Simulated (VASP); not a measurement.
# LiCoPO4 (Pnma) in VASP: electric field gradients with LDA

Aim: the electric field gradients of LiCoPO4 with LDA.

Everything below comes from runs of VASP 6.6.1. Logs are shortened: lines on timing, memory, paths and dates and some standing lists are left out, and cuts for length are marked.

### 1 The crystal as given

It takes space group Pnma (No. 62, orthorhombic). The conventional cell has a = 10.215 Å, b = 5.916 Å, c = 4.702 Å, α = 90.00°, β = 90.00°, γ = 90.00°. Co (site symmetry m) has 6 O at 2.05 to 2.19 Å as nearest neighbours. P (site symmetry m) is surrounded by 4 O at 1.53 to 1.57 Å. Around O (site symmetry 1) lie 1 P at 1.57 Å. O (site symmetry m) is surrounded by 1 P at 1.55 Å. Around O (site symmetry m) lie 1 P at 1.53 Å. Li (site symmetry -1) is surrounded by 6 O at 2.08 to 2.18 Å.

The cell was relaxed by an earlier calculation.

### 2 Electric field gradients, LDA, collinear spin, typed start

INCAR

```
PREC     = Accurate       # precision mode
ENCUT    = 520            # plane-wave cutoff, eV
EDIFF    = 1E-8           # SCF threshold, eV
ISMEAR   = -1             # smearing method
SIGMA    = 0.02           # smearing width, eV
LREAL    = Auto         
LASPH    = T              # aspherical terms in the spheres
NELM     = 150            # most SCF steps
ALGO     = Normal         # electronic algorithm
ISIF     = 2              # what is computed and relaxed
LWAVE    = F              # write WAVECAR
LCHARG   = F              # write CHGCAR
ISPIN    = 2              # spin polarisation
MAGMOM   = 3 3 3 3 0 0 0 0 0 0 0 0 0 0 0 0 0 0 0 0 0 0 0 0 0 0 0 0 # initial moments
LORBIT   = 11             # projections on sites
LMAXMIX  = 4              # l up to which the mixer works
LEFG     = T            
NBANDS   = 106            # bands
KPAR     = 4
```

KPOINTS

```
regular mesh
0
Gamma
  2 3 4
```

POSCAR

```
LiCoPO4
1.0
   10.2155000000      0.0000000000      0.0000000000
    0.0000000000      5.9163000000      0.0000000000
    0.0000000000      0.0000000000      4.7025000000
Co P O Li
4 4 16 4
Direct
    0.7808020900      0.7500000000      0.4829572801
    0.7191979100      0.2500000000      0.9829572801
    0.2808020900      0.7500000000      0.0170427199
    0.2191979100      0.2500000000      0.5170427199
    0.5957288935      0.7500000000      0.9201416747
    0.9042711065      0.2500000000      0.4201416747
    0.0957288935      0.7500000000      0.5798583253
    0.4042711065      0.2500000000      0.0798583253
    0.3323967389      0.4567813194      0.2193570263
    0.1676032611      0.5432186806      0.7193570263
    0.8323967389      0.0432186806      0.2806429737
    0.6676032611      0.9567813194      0.7806429737
    0.6676032611      0.5432186806      0.7806429737
    0.8323967389      0.4567813194      0.2806429737
    0.1676032611      0.9567813194      0.7193570263
    0.3323967389      0.0432186806      0.2193570263
    0.9552491426      0.7500000000      0.7049002541
    0.5447508574      0.2500000000      0.2049002541
    0.4552491426      0.7500000000      0.7950997459
    0.0447508574      0.2500000000      0.2950997459
    0.5982876095      0.7500000000      0.2453679361
    0.9017123905      0.2500000000      0.7453679361
    0.0982876095      0.7500000000      0.2546320639
    0.4017123905      0.2500000000      0.7546320639
    0.0000000000      0.5000000000      0.0000000000
    0.5000000000      0.5000000000      0.5000000000
    0.5000000000      0.0000000000      0.5000000000
    0.0000000000      0.0000000000      0.0000000000
```

Potentials or basis: VASP PAW LDA potentials, release 64 (Co, P, O, Li_sv).

On the command line:

```
$ cat potpaw_LDA.64/Co/POTCAR potpaw_LDA.64/P/POTCAR potpaw_LDA.64/O/POTCAR potpaw_LDA.64/Li_sv/POTCAR > POTCAR
$ mpirun -np 4 vasp_std > vasp.out
```

OUTCAR:

```text
PREC = Accurate
   ENCUT = 520
   EDIFF = 1E-8
   ISMEAR = -1
   LREAL = Auto
   LASPH = T
   NELM = 150
   ISIF = 2
   ISPIN = 2
   LORBIT = 11

 ion  position               nearest neighbor table
   1  0.781  0.750  0.483-  11 2.05  14 2.05  17 2.07  21 2.17  13 2.19  12 2.19   5 2.79
   2  0.719  0.250  0.983-  12 2.05  13 2.05  18 2.07  22 2.17  11 2.19  14 2.19   6 2.79
   3  0.281  0.750  0.017-   9 2.05  16 2.05  19 2.07  23 2.17  15 2.19  10 2.19   7 2.79
   4  0.219  0.250  0.517-  10 2.05  15 2.05  20 2.07  24 2.17   9 2.19  16 2.19   8 2.79
   5  0.596  0.750  0.920-  21 1.53  19 1.55  12 1.57  13 1.57  26 2.65  27 2.65   1 2.79
   6  0.904  0.250  0.420-  22 1.53  20 1.55  11 1.57  14 1.57  25 2.65  28 2.65   2 2.79
   7  0.096  0.750  0.580-  23 1.53  17 1.55  10 1.57  15 1.57  25 2.65  28 2.65   3 2.79
   8  0.404  0.250  0.080-  24 1.53  18 1.55   9 1.57  16 1.57  26 2.65  27 2.65   4 2.79
   9  0.332  0.457  0.219-   8 1.57   3 2.05  26 2.18   4 2.19
  10  0.168  0.543  0.719-   7 1.57   4 2.05  25 2.18   3 2.19
  11  0.832  0.043  0.281-   6 1.57   1 2.05  28 2.18   2 2.19
  12  0.668  0.957  0.781-   5 1.57   2 2.05  27 2.18   1 2.19
  13  0.668  0.543  0.781-   5 1.57   2 2.05  26 2.18   1 2.19
  14  0.832  0.457  0.281-   6 1.57   1 2.05  25 2.18   2 2.19
[... 14 lines left out ...]
  27  0.500  0.000  0.500-  18 2.08  19 2.08  21 2.15  24 2.15  12 2.18  16 2.18   5 2.65   8 2.65

  28  0.000  0.000  0.000-  17 2.08  20 2.08  22 2.15  23 2.15  11 2.18  15 2.18   6 2.65   7 2.65

  LATTYP: Found a simple orthorhombic cell.
 ALAT       =     4.7025000000
 B/A-ratio  =     1.2581180223
 C/A-ratio  =     2.1723551302

  Lattice vectors:

 A1 = (   0.0000000000,   0.0000000000,  -4.7025000000)
 A2 = (   0.0000000000,   5.9163000000,   0.0000000000)
 A3 = (  10.2155000000,   0.0000000000,   0.0000000000)

Analysis of symmetry for initial positions (statically):
=====================================================================
 Subroutine PRICEL returns:
 Original cell was already a primitive cell.

 Routine SETGRP: Setting up the symmetry group for a
 simple orthorhombic supercell.

 Subroutine GETGRP returns: Found  8 space group operations
 (whereof  2 operations were pure point group operations)
 out of a pool of  8 trial point group operations.

The static configuration has the point symmetry S_2 .
 The point group associated with its full space group is D_2h.

Analysis of symmetry for dynamics (positions and initial velocities):
=====================================================================
 Subroutine PRICEL returns:
 Original cell was already a primitive cell.

 Routine SETGRP: Setting up the symmetry group for a
 simple orthorhombic supercell.

 Subroutine GETGRP returns: Found  8 space group operations
 (whereof  2 operations were pure point group operations)
 out of a pool of  8 trial point group operations.

The dynamic configuration has the point symmetry S_2 .
 The point group associated with its full space group is D_2h.

Analysis of structural, dynamic, and magnetic symmetry:
=====================================================================
 Subroutine PRICEL returns:
 Original cell was already a primitive cell.

 Routine SETGRP: Setting up the symmetry group for a
 simple orthorhombic supercell.

 Subroutine GETGRP returns: Found  8 space group operations
 (whereof  2 operations were pure point group operations)
 out of a pool of  8 trial point group operations.

The overall configuration has the point symmetry S_2 .
 The point group associated with its full space group is D_2h.

 Subroutine INISYM returns: Found  8 space group operations
 (whereof  2 operations are pure point group operations),
 and found     1 'primitive' translations

----------------------------------------------------------------------------------------

                                     Primitive cell

  volume of cell :     284.2095

  direct lattice vectors                    reciprocal lattice vectors
    10.215500000  0.000000000  0.000000000     0.097890461  0.000000000  0.000000000
     0.000000000  5.916300000  0.000000000     0.000000000  0.169024559  0.000000000
[... 162 lines left out ...]
 number of electron     163.9999978 magnetization      12.0000147

 Free energy of the ion-electron system (eV)
  ---------------------------------------------------
  ext. energy  EPLUGINS =         0.00000000
  ---------------------------------------------------
  free energy    TOTEN  =      -208.60137773 eV

  energy without entropy =     -208.57604703  energy(sigma->0) =     -208.58871238

 E-fermi :   4.9493     XC(G=0): -11.1112

 val. band max:        4.9433649832   @ k =   0.0000   0.0000   0.0000
 cond. band min:       4.9501408021   @ k =   0.0000   0.0000   0.2500
 fundamental gap:      0.0067758189
 Fermi energy:         4.9493155710

 spin component 1

 k-point     1 :       0.0000    0.0000    0.0000
  band No.  band energies     occupation
      1     -38.9116      1.00000
      2     -38.9116      1.00000
      3     -38.8982      1.00000
      4     -38.8982      1.00000
      5     -17.7446      1.00000
      6     -17.5429      1.00000
[... 1153 lines left out ...]
     93      10.8818      0.00000
     94      10.8818      0.00000
 Fermi energy:         4.9493155710

 spin component 2

 k-point     1 :       0.0000    0.0000    0.0000
  band No.  band energies     occupation
      1     -38.9108      1.00000
      2     -38.9108      1.00000
      3     -38.8974      1.00000
      4     -38.8974      1.00000
      5     -17.6283      1.00000
      6     -17.4322      1.00000
[... 1153 lines left out ...]
     93      11.0483      0.00000
     94      11.0483      0.00000
 [bands above 94 left out]

------------------------ aborting loop because EDIFF is reached ----------------------------------------

  FORCE on cell =-STRESS in cart. coord.  units (eV):
  Direction    XX          YY          ZZ          XY          YZ          ZX
  --------------------------------------------------------------------------------------
  -------------------------------------------------------------------------------------
  Total      -15.7957507    -15.6223367    -16.0120876      0.0000000      0.0000000      0.0000000
  in kB      -89.0455525    -88.0679638    -90.2651108      0.0000000      0.0000000      0.0000000
  external PRESSURE =     -89.1262090 kB  Pullay stress =       0.0000000 kB

 VOLUME and BASIS-vectors are now :
 -----------------------------------------------------------------------------
  energy-cutoff  :      520.00
  volume of cell :      284.21
      direct lattice vectors                 reciprocal lattice vectors
    10.215500000  0.000000000  0.000000000     0.097890461  0.000000000  0.000000000
     0.000000000  5.916300000  0.000000000     0.000000000  0.169024559  0.000000000
     0.000000000  0.000000000  4.702500000     0.000000000  0.000000000  0.212652844

 POSITION                                       TOTAL-FORCE (eV/Angst)
 -----------------------------------------------------------------------------------
      7.97628      4.43722      2.27111        -0.237534     -0.000000     -0.101866
      7.34697      1.47907      4.62236         0.237534     -0.000000     -0.101866
      2.86853      4.43722      0.08014        -0.237534     -0.000000      0.101866
      2.23922      1.47907      2.43139         0.237534     -0.000000      0.101866
      6.08567      4.43722      4.32697        -0.005194     -0.000000      0.033018
      9.23758      1.47907      1.97572         0.005194     -0.000000      0.033018
[... 20 lines left out ...]
      5.10775      0.00000      2.35125         0.000000     -0.000000      0.000000
      0.00000      0.00000      0.00000         0.000000     -0.000000      0.000000
 -----------------------------------------------------------------------------------
    total drift:                               -0.000000      0.000000      0.000000

  FREE ENERGIE OF THE ION-ELECTRON SYSTEM (eV)
  ---------------------------------------------------
  free  energy   TOTEN  =      -208.6013777295 eV

  energy  without entropy=     -208.5760470311  energy(sigma->0) =     -208.58871238

 Electric field gradients (V/A^2)
---------------------------------------------------------------------
 ion       V_xx      V_yy      V_zz      V_xy      V_xz      V_yz
---------------------------------------------------------------------
   1     -29.190    39.716   -10.527     0.000   -39.265    -0.000
   2     -29.190    39.716   -10.527     0.000    39.265     0.000
   3     -29.190    39.716   -10.527     0.000    39.265     0.000
   4     -29.190    39.716   -10.527     0.000   -39.265    -0.000
   5       3.380    14.813   -18.193     0.000    -4.999    -0.000
   6       3.380    14.813   -18.193    -0.000     4.999    -0.000
[... 20 lines left out ...]
  27      -0.102     0.120    -0.018    -0.236     0.680    -0.177
  28      -0.102     0.120    -0.018    -0.236    -0.680     0.177
---------------------------------------------------------------------

 Electric field gradients after diagonalization (V/A^2)
 (convention: |V_zz| > |V_xx| > |V_yy|)
----------------------------------------------------------------------
 ion       V_xx      V_yy      V_zz     asymmetry (V_yy - V_xx)/ V_zz
----------------------------------------------------------------------
   1      39.716    20.500   -60.216       0.319
   2      39.716    20.500   -60.216       0.319
   3      39.716    20.500   -60.216       0.319
   4      39.716    20.500   -60.216       0.319
   5      14.813     4.482   -19.295       0.535
   6      14.813     4.482   -19.295       0.535
[... 20 lines left out ...]
  27      -0.744    -0.010     0.754       0.973
  28      -0.744    -0.010     0.754       0.973
----------------------------------------------------------------------

           NMR quadrupolar parameters

 Cq : quadrupolar parameter    Cq=e*Q*V_zz/h
 eta: asymmetry parameters     (V_yy - V_xx)/ V_zz
 Q  : nuclear electric quadrupole moment in mb (millibarn)
----------------------------------------------------------------------
 ion       Cq(MHz)       eta       Q (mb)
----------------------------------------------------------------------
   1      -0.146       0.319       1.000
   2      -0.146       0.319       1.000
   3      -0.146       0.319       1.000
   4      -0.146       0.319       1.000
   5      -0.047       0.535       1.000
   6      -0.047       0.535       1.000
[... 20 lines left out ...]
  27       0.002       0.973       1.000
  28       0.002       0.973       1.000
----------------------------------------------------------------------

 total charge

# of ion       s       p       d       tot
------------------------------------------
    1        0.277   0.346   7.137   7.760
    2        0.277   0.346   7.137   7.760
    3        0.277   0.346   7.137   7.760
    4        0.277   0.346   7.137   7.760
    5        0.922   1.518   0.000   2.440
    6        0.922   1.518   0.000   2.440
[... 20 lines left out ...]
   27        2.013   0.062   0.000   2.074
   28        2.013   0.062   0.000   2.074
--------------------------------------------------
tot         37.678  64.581  28.547 130.806

 magnetization (x)

# of ion       s       p       d       tot
------------------------------------------
    1        0.008   0.013   2.544   2.564
    2        0.008   0.013   2.544   2.564
    3        0.008   0.013   2.544   2.564
    4        0.008   0.013   2.544   2.564
    5        0.001   0.007   0.000   0.008
    6        0.001   0.007   0.000   0.008
[... 20 lines left out ...]
   27        0.000   0.000   0.000   0.000
   28        0.000   0.000   0.000   0.000
--------------------------------------------------
tot          0.170   1.289  10.176  11.635
```

Run time: 5.6 min. Hardware: 4 MPI ranks of Intel Xeon 6975P-C (Granite Rapids), shared host; peak memory 0.63 GiB.

What came out:

```yaml
Free_energy: -208.6014 eV
Largest_force: 0.319 eV/Å
Band_gap_on_the_k_mesh: none (metal or under the smearing width)
Net_moment: 12.00 μB per cell
Site_moments: Co +2.56; P +0.01; O +0.12, +0.06, +0.04; Li +0.00 μB
Valence_electrons_inside_the_program's_atomic_spheres: Co 7.76; P 2.44; O 5.09, 5.12; Li 2.07
```

Forces in eV/Å, atoms in the order of the input:
```
Co  -0.238  0.000 -0.102
Co   0.238  0.000 -0.102
Co  -0.238  0.000  0.102
Co   0.238  0.000  0.102
P   -0.005  0.000  0.033
P    0.005  0.000  0.033
P   -0.005  0.000 -0.033
P    0.005  0.000 -0.033
O   -0.072  0.012 -0.239
O    0.072 -0.012 -0.239
O   -0.072 -0.012  0.239
O    0.072  0.012  0.239
O    0.072 -0.012  0.239
O   -0.072  0.012  0.239
O    0.072  0.012 -0.239
O   -0.072 -0.012 -0.239
O    0.132  0.000 -0.269
O   -0.132  0.000 -0.269
O    0.132  0.000  0.269
O   -0.132  0.000  0.269
O    0.162  0.000 -0.275
O   -0.162  0.000 -0.275
O    0.162  0.000  0.275
O   -0.162  0.000  0.275
Li   0.000  0.000  0.000
Li   0.000  0.000  0.000
Li   0.000  0.000  0.000
Li   0.000  0.000  0.000
```

Electric field gradients, principal values (V/Å²):
```
 atom      Vxx      Vyy      Vzz
 1 Co   20.500   39.716  -60.216
 2 Co   20.500   39.716  -60.216
 3 Co   20.500   39.716  -60.216
 4 Co   20.500   39.716  -60.216
  5 P    4.482   14.813  -19.295
  6 P    4.482   14.813  -19.295
  7 P    4.482   14.813  -19.295
  8 P    4.482   14.813  -19.295
  9 O  -10.813  -61.715   72.529
 10 O  -10.813  -61.715   72.529
 11 O  -10.813  -61.715   72.529
 12 O  -10.813  -61.715   72.529
 13 O  -10.813  -61.715   72.529
 14 O  -10.813  -61.715   72.529
 15 O  -10.813  -61.715   72.529
 16 O  -10.813  -61.715   72.529
 17 O  -25.166  -56.645   81.811
 18 O  -25.166  -56.645   81.811
 19 O  -25.166  -56.645   81.811
 20 O  -25.166  -56.645   81.811
 21 O  -25.349  -56.197   81.547
 22 O  -25.349  -56.197   81.547
 23 O  -25.349  -56.197   81.547
 24 O  -25.349  -56.197   81.547
25 Li   -0.010   -0.744    0.754
26 Li   -0.010   -0.744    0.754
27 Li   -0.010   -0.744    0.754
28 Li   -0.010   -0.744    0.754
```

Caveat: the cutoff is under 1.25 times the usual one of these potentials, so pressure, stress and relaxed cells hold a basis-set (Pulay) error; semilocal functionals often make such compounds metallic where correlation or magnetic order opens a gap, which also shifts bond lengths.
